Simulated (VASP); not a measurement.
# CaCo2As2 (I4/mmm) in VASP: single point with PBEsol

Aim: the single point of CaCo2As2 with PBEsol.

All numbers are computed with VASP 6.6.1; they aren't measurements. Logs are shortened: lines on timing, memory, paths and dates and some standing lists are left out, and cuts for length are marked.

## Step 1: The cell of the first run

Symmetry: I4/mmm, No. 139, tetragonal system. The conventional cell has a = 4.169 Å, b = 4.169 Å, c = 10.498 Å, α = 90.00°, β = 90.00°, γ = 90.00°. Within 4.3 Å of Ca (site symmetry 4/mmm) lie 10 As at 3.28 to 3.82 Å and 8 Co at 3.35 Å and 4 Ca at 4.17 Å. Co (site symmetry -4m2) has 4 As at 2.40 Å and 4 Co at 2.95 Å within 3.2 Å. Within 3.3 Å of As (site symmetry 4mm) lie 4 Co at 2.40 Å and 1 As at 2.87 Å and 4 Ca at 3.28 Å.

## Step 2: Single point, PBEsol, collinear spin, ferromagnetic start

Contents of INCAR:

```
SYSTEM = CaCo2As2
ALGO = Normal
EDIFF = 1E-7
ENCUT = 520
GGA = PS
ISIF = 2
ISMEAR = -1
ISPIN = 2
KPAR = 4
LASPH = .TRUE.
LCHARG = .FALSE.
LMAXMIX = 4
LORBIT = 11
LREAL = .FALSE.
LWAVE = .FALSE.
MAGMOM = 0 0.6 0.6 0 0
NBANDS = 31
NELM = 150
PREC = Accurate
SIGMA = 0.1
```

Contents of KPOINTS:

```
k-points
0
G
  14 14 14
  0 0 0
```

Contents of POSCAR:

```
CaCo2As2
1.0
   -2.0845358700      2.0845358700      5.2488887400
    2.0845358700     -2.0845358700      5.2488887400
    2.0845358700      2.0845358700     -5.2488887400
Ca Co As
1 2 2
Direct
    0.0000000000      0.0000000000      0.0000000000
    0.7500000000      0.2500000000      0.5000000000
    0.2500000000      0.7500000000      0.5000000000
    0.3634838400      0.3634838400      0.0000000000
    0.6365161600      0.6365161600      0.0000000000
```

Potentials or basis: VASP PAW PBE potentials, release 64 (Ca_sv, Co, As).

Command:

```sh
$ cat potpaw_PBE.64/Ca_sv/POTCAR potpaw_PBE.64/Co/POTCAR potpaw_PBE.64/As/POTCAR > POTCAR
$ mpirun -np 4 vasp_std > vasp.out
```

OUTCAR:

```text
SYSTEM = CaCo2As2
   EDIFF = 1E-7
   ENCUT = 520
   GGA = PS
   ISIF = 2
   ISMEAR = -1
   ISPIN = 2
   LASPH = .TRUE.
   LORBIT = 11
   LREAL = .FALSE.
   NELM = 150
   PREC = Accurate

 ion  position               nearest neighbor table
   1  0.000  0.000  0.000-
   2  0.750  0.250  0.500-   4 2.40   5 2.40   4 2.40   5 2.40   3 2.95   3 2.95   3 2.95   3 2.95

   3  0.250  0.750  0.500-   4 2.40   5 2.40   4 2.40   5 2.40   2 2.95   2 2.95   2 2.95   2 2.95

   4  0.363  0.363  0.000-   2 2.40   3 2.40   3 2.40   2 2.40   5 2.87
   5  0.637  0.637  0.000-   3 2.40   2 2.40   2 2.40   3 2.40   4 2.87

  LATTYP: Found a body centered tetragonal cell.
 ALAT       =     4.1690717400
 C/A-ratio  =     2.5180131537

  Lattice vectors:

 A1 = (  -2.0845358700,   2.0845358700,   5.2488887400)
 A2 = (   2.0845358700,  -2.0845358700,   5.2488887400)
 A3 = (   2.0845358700,   2.0845358700,  -5.2488887400)

Analysis of symmetry for initial positions (statically):
=====================================================================
 Subroutine PRICEL returns:
 Original cell was already a primitive cell.

 Routine SETGRP: Setting up the symmetry group for a
 body centered tetragonal supercell.

 Subroutine GETGRP returns: Found 16 space group operations
 (whereof 16 operations were pure point group operations)
 out of a pool of 16 trial point group operations.

The static configuration has the point symmetry D_4h.

Analysis of symmetry for dynamics (positions and initial velocities):
=====================================================================
 Subroutine PRICEL returns:
 Original cell was already a primitive cell.

 Routine SETGRP: Setting up the symmetry group for a
 body centered tetragonal supercell.

 Subroutine GETGRP returns: Found 16 space group operations
 (whereof 16 operations were pure point group operations)
 out of a pool of 16 trial point group operations.

The dynamic configuration has the point symmetry D_4h.

Analysis of structural, dynamic, and magnetic symmetry:
=====================================================================
 Subroutine PRICEL returns:
 Original cell was already a primitive cell.

 Routine SETGRP: Setting up the symmetry group for a
 body centered tetragonal supercell.

 Subroutine GETGRP returns: Found 16 space group operations
 (whereof 16 operations were pure point group operations)
 out of a pool of 16 trial point group operations.

The overall configuration has the point symmetry D_4h.

 Subroutine INISYM returns: Found 16 space group operations
 (whereof 16 operations are pure point group operations),
 and found     1 'primitive' translations

----------------------------------------------------------------------------------------

                                     Primitive cell

  volume of cell :      91.2318

  direct lattice vectors                    reciprocal lattice vectors
    -2.084535870  2.084535870  5.248888740     0.000000000  0.239861548  0.095258258
     2.084535870 -2.084535870  5.248888740     0.239861548  0.000000000  0.095258258
     2.084535870  2.084535870 -5.248888740     0.239861548  0.239861548  0.000000000

  length of vectors
     6.020084102  6.020084102  6.020084102     0.258084672  0.258084672  0.339215454

  position of ions in fractional coordinates (direct lattice)
     0.000000000  0.000000000  0.000000000
     0.750000000  0.250000000  0.500000000
     0.250000000  0.750000000  0.500000000
     0.363483840  0.363483840  0.000000000
     0.636516160  0.636516160  0.000000000

  ion indices of the primitive-cell ions
   primitive index   ion index
                 1           1
                 2           2
                 3           3
                 4           4
                 5           5

----------------------------------------------------------------------------------------

 KPOINTS: k-points

Automatic generation of k-mesh.
 Grid dimensions read from file:
 generate k-points for:   14   14   14

 Generating k-lattice:

  Cartesian coordinates                     Fractional coordinates (reciprocal lattice)
     0.000000000  0.017132968  0.006804161     0.071428571  0.000000000 -0.000000000
     0.017132968  0.000000000  0.006804161     0.000000000  0.071428571 -0.000000000
     0.017132968  0.017132968  0.000000000     0.000000000  0.000000000  0.071428571

  Length of vectors
     0.018434619  0.018434619  0.024229675

  Shift w.r.t. Gamma in fractional coordinates (k-lattice)
     0.000000000  0.000000000  0.000000000

 Subroutine IBZKPT returns following result:
 ===========================================

 Found    244 irreducible k-points:

 Following reciprocal coordinates:
            Coordinates               Weight
  0.000000  0.000000  0.000000      1.000000
  0.071429  0.000000  0.000000      8.000000
  0.142857 -0.000000  0.000000      8.000000
  0.214286  0.000000  0.000000      8.000000
  0.285714 -0.000000  0.000000      8.000000
  0.357143 -0.000000  0.000000      8.000000
[... 16 lines left out ...]
  0.214286  0.142857  0.000000     16.000000
  0.285714  0.142857  0.000000     16.000000
 [... further k-points ...]
   k-points           NKPTS =    244   k-points in BZ     NKDIM =    244   number of bands    NBANDS=     31
   number of dos      NEDOS =    301   number of ions     NIONS =      5
   total plane-waves  NPLWV = 110592
   dimension x,y,z NGX =    48 NGY =   48 NGZ =   48
   dimension x,y,z NGXF=    96 NGYF=   96 NGZF=   96
   ions per type =               1   2   2
   NGX,Y,Z   is equivalent  to a cutoff of  13.26, 13.26, 13.26 a.u.
   NGXF,Y,Z  is equivalent  to a cutoff of  26.51, 26.51, 26.51 a.u.
 SYSTEM =  CaCo2As2
   PREC   = accura    normal or accurate (medium, high low for compatibility)
   ISTART =      0    job   : 0-new  1-cont  2-samecut
   ICHARG =      2    charge: 1-file 2-atom 10-const
   ISPIN  =      2    spin polarized calculation?
   LNONCOLLINEAR =      F non collinear calculations
   LSORBIT =      F    spin-orbit coupling
   LASPH  =      T    aspherical Exc in radial PAW
   ENCUT  =  520.0 eV  38.22 Ry    6.18 a.u.  11.19 11.19 11.19*2*pi/ulx,y,z
   NELM   =    150;   NELMIN=  2; NELMDL= -5     # of ELM steps
   EDIFF  = 0.1E-06   stopping-criterion for ELM
   LREAL  =      F    real-space projection
   EDIFFG = 0.1E-05   stopping-criterion for IOM
   NSW    =      0    number of steps for IOM
   IBRION =     -1    ionic relax: 0-MD 1-quasi-New 2-CG
   NFREE  =      0    steps in history (QN), initial steepest desc. (CG)
   ISIF   =      2    stress and relaxation
   ISYM   =      2    0-nonsym 1-usesym 2-fastsym
   POTIM  = 0.5000    time-step for ionic-motion
   TEBEG  =    0.0;   TEEND  =   0.0 temperature during run
   PSTRESS=    0.0 pullay stress
   NELECT =      38.0000    total number of electrons
   NUPDOWN=      -1.0000    fix difference up-down
   EMIN   =  10.00;   EMAX   =-10.00  energy-range for DOS
   EFERMI =   0.00;   METHOD = LEGACY
   ISMEAR =    -1;   SIGMA  =   0.10  broadening in eV -4-tet -1-fermi 0-gaus
   EFERMI_NEDOS =   21; number of points for ismear=-14 and -15
   IALGO  =     38    algorithm
   IMIX   =      4    mixing-type and parameters
     AMIX     =   0.40;   BMIX     =  1.00
     AMIX_MAG =   1.60;   BMIX_MAG =  1.00
  volume/ion in A,a.u.               =      18.25       123.13
  Fermi-wavevector in a.u.,A,eV,Ry     =   1.222608  2.310395 20.337594  1.494771
  Thomas-Fermi vector in A             =   2.357749
   LORBIT       =     11    0 simple, 1 ext, 2 COOP (PROOUT), +10 PAW based schemes
   GGA     = PS    functional components
   LHFCALC =     F    Hartree Fock is set to
   AEXX    =    0.0000 exact exchange contribution
   IVDW    =     0    specifies the selected vdW correction
   LEPSILON=     F    determine dielectric tensor
   LRPA    =     F    only Hartree local field effects (RPA)
 spin polarized calculation
  energy-cutoff  :      520.00
  volume of cell :       91.23
 maximum number of plane-waves:      2482
 NGX is ok and might be reduce to    48
   NGX = 23   NGY = 23   NGZ = 23

 number of electron      38.0000001 magnetization       1.4828582

 Free energy of the ion-electron system (eV)
  ---------------------------------------------------
  ext. energy  EPLUGINS =         0.00000000
  ---------------------------------------------------
  free energy    TOTEN  =       -30.63302491 eV

  energy without entropy =      -30.52669446  energy(sigma->0) =      -30.57985968

 E-fermi :   5.9736     XC(G=0): -10.7443

 val. band max:        5.9713795861   @ k =  -0.0714   0.3571   0.0714
 cond. band min:       5.9740368383   @ k =   0.4286   0.1429   0.0714
 fundamental gap:      0.0026572522
 Fermi energy:         5.9736144634

 spin component 1

 k-point     1 :       0.0000    0.0000    0.0000
  band No.  band energies     occupation
      1     -35.0826      1.00000
      2     -16.1829      1.00000
      3     -16.1829      1.00000
      4     -16.1379      1.00000
      5      -6.8078      1.00000
      6      -4.3909      1.00000
[... 805 lines left out ...]
     30      11.7951      0.00000
     31      12.8476      0.00000

 [... further k-points ...]

 spin component 2

 k-point     1 :       0.0000    0.0000    0.0000
  band No.  band energies     occupation
      1     -35.0783      1.00000
      2     -16.1755      1.00000
      3     -16.1755      1.00000
      4     -16.1388      1.00000
      5      -6.7926      1.00000
      6      -4.3772      1.00000
[... 805 lines left out ...]
     30      11.8893      0.00000
     31      12.9425      0.00000

 [... further k-points ...]

------------------------ aborting loop because EDIFF is reached ----------------------------------------

  FORCE on cell =-STRESS in cart. coord.  units (eV):
  Direction    XX          YY          ZZ          XY          YZ          ZX
  --------------------------------------------------------------------------------------
  -------------------------------------------------------------------------------------
  Total       -7.4813926     -7.4813926     -5.6034696      0.0000000     -0.0000000      0.0000000
  in kB     -131.3853443   -131.3853443    -98.4059821      0.0000000     -0.0000000      0.0000000
  external PRESSURE =    -120.3922236 kB  Pullay stress =       0.0000000 kB

 VOLUME and BASIS-vectors are now :
 -----------------------------------------------------------------------------
  energy-cutoff  :      520.00
  volume of cell :       91.23
      direct lattice vectors                 reciprocal lattice vectors
    -2.084535870  2.084535870  5.248888740     0.000000000  0.239861548  0.095258258
     2.084535870 -2.084535870  5.248888740     0.239861548  0.000000000  0.095258258
     2.084535870  2.084535870 -5.248888740     0.239861548  0.239861548  0.000000000

 POSITION                                       TOTAL-FORCE (eV/Angst)
 -----------------------------------------------------------------------------------
      0.00000      0.00000      0.00000         0.000000      0.000000     -0.000000
      0.00000      2.08454      2.62444         0.000000      0.000000     -0.000000
      2.08454      0.00000      2.62444         0.000000      0.000000     -0.000000
      0.00000      0.00000      3.81577        -0.000000     -0.000000     -0.744700
      0.00000      0.00000      6.68201         0.000000      0.000000      0.744700
 -----------------------------------------------------------------------------------
    total drift:                                0.000000     -0.000000      0.000000

  FREE ENERGIE OF THE ION-ELECTRON SYSTEM (eV)
  ---------------------------------------------------
  free  energy   TOTEN  =       -30.6330249068 eV

  energy  without entropy=      -30.5266944554  energy(sigma->0) =      -30.57985968

 total charge

# of ion       s       p       d       tot
------------------------------------------
    1        2.027   5.838   0.238   8.102
    2        0.378   0.401   7.419   8.199
    3        0.378   0.401   7.419   8.199
    4        1.215   1.481   0.073   2.768
    5        1.215   1.481   0.073   2.768
--------------------------------------------------
tot          5.212   9.602  15.222  30.036

 magnetization (x)

# of ion       s       p       d       tot
------------------------------------------
    1       -0.001   0.000   0.006   0.005
    2        0.011   0.002   0.726   0.739
    3        0.011   0.002   0.726   0.739
    4        0.004   0.001  -0.003   0.002
    5        0.004   0.001  -0.003   0.002
--------------------------------------------------
tot          0.029   0.005   1.452   1.486
```

Wall time 12 min (4 MPI ranks of Intel Xeon Platinum 8488C (Sapphire Rapids), shared host); peak memory 1.2 GiB.

What came out:

```
Free energy                                           : -30.6330 eV
Pressure                                              : -12.0 GPa
Largest force                                         : 0.745 eV/Å
Net moment                                            : 1.48 μB per cell
Site moments                                          : Ca +0.01; Co +0.74; As +0.00 μB
Valence electrons inside the program's atomic spheres : Ca 8.10; Co 8.20; As 2.77
```

Forces in eV/Å, atoms in the order of the input:
```
Ca   0.000  0.000  0.000
Co   0.000  0.000  0.000
Co   0.000  0.000  0.000
As   0.000  0.000 -0.745
As   0.000  0.000  0.745
```

Stress tensor (GPa, compression positive):
```
-13.14   0.00   0.00
  0.00 -13.14   0.00
  0.00   0.00  -9.84
```

Levels at points of the mesh, in eV from the Fermi level:
Spin up:
| k point | band 16 | band 17 | band 18 | band 19 | band 20 | band 21 | band 22 | band 23 |
| --- | --- | --- | --- | --- | --- | --- | --- | --- |
| (0.00, 0.00, 0.00) | -1.12 | -0.94 | -0.93 | -0.93 | 0.82 | 1.14 | 1.14 | 1.93 |
| (0.50, 0.00, 0.00) | -1.72 | -1.41 | -1.07 | 0.03 | 0.62 | 0.92 | 1.09 | 2.48 |
| (0.50, 0.50, 0.00) | -1.34 | -1.22 | -1.21 | -1.04 | -0.66 | -0.59 | 0.08 | 3.13 |
| (0.50, 0.50, 0.50) | -0.94 | -0.88 | -0.88 | 0.25 | 0.29 | 1.17 | 1.82 | 2.11 |
Spin down:
```
           k point  band 14  band 15  band 16  band 17  band 18  band 19  band 20  band 21  band 22  band 23
(0.00, 0.00, 0.00)    -0.74    -0.72    -0.61    -0.43    -0.43     0.28     0.85     1.49     1.49     2.04
(0.50, 0.00, 0.00)    -1.21    -1.20    -1.16    -0.78    -0.57     0.57     0.98     1.18     1.61     2.60
(0.50, 0.50, 0.00)    -1.45    -1.23    -0.94    -0.73    -0.62    -0.61     0.28     0.34     0.42     3.30
(0.50, 0.50, 0.50)    -1.24    -0.61    -0.35    -0.35     0.28     0.36     0.62     1.48     2.04     2.43
```

Caveat: the cell stands under tension; the PAW data sets were made with another functional, which shifts forces and pressure a little.
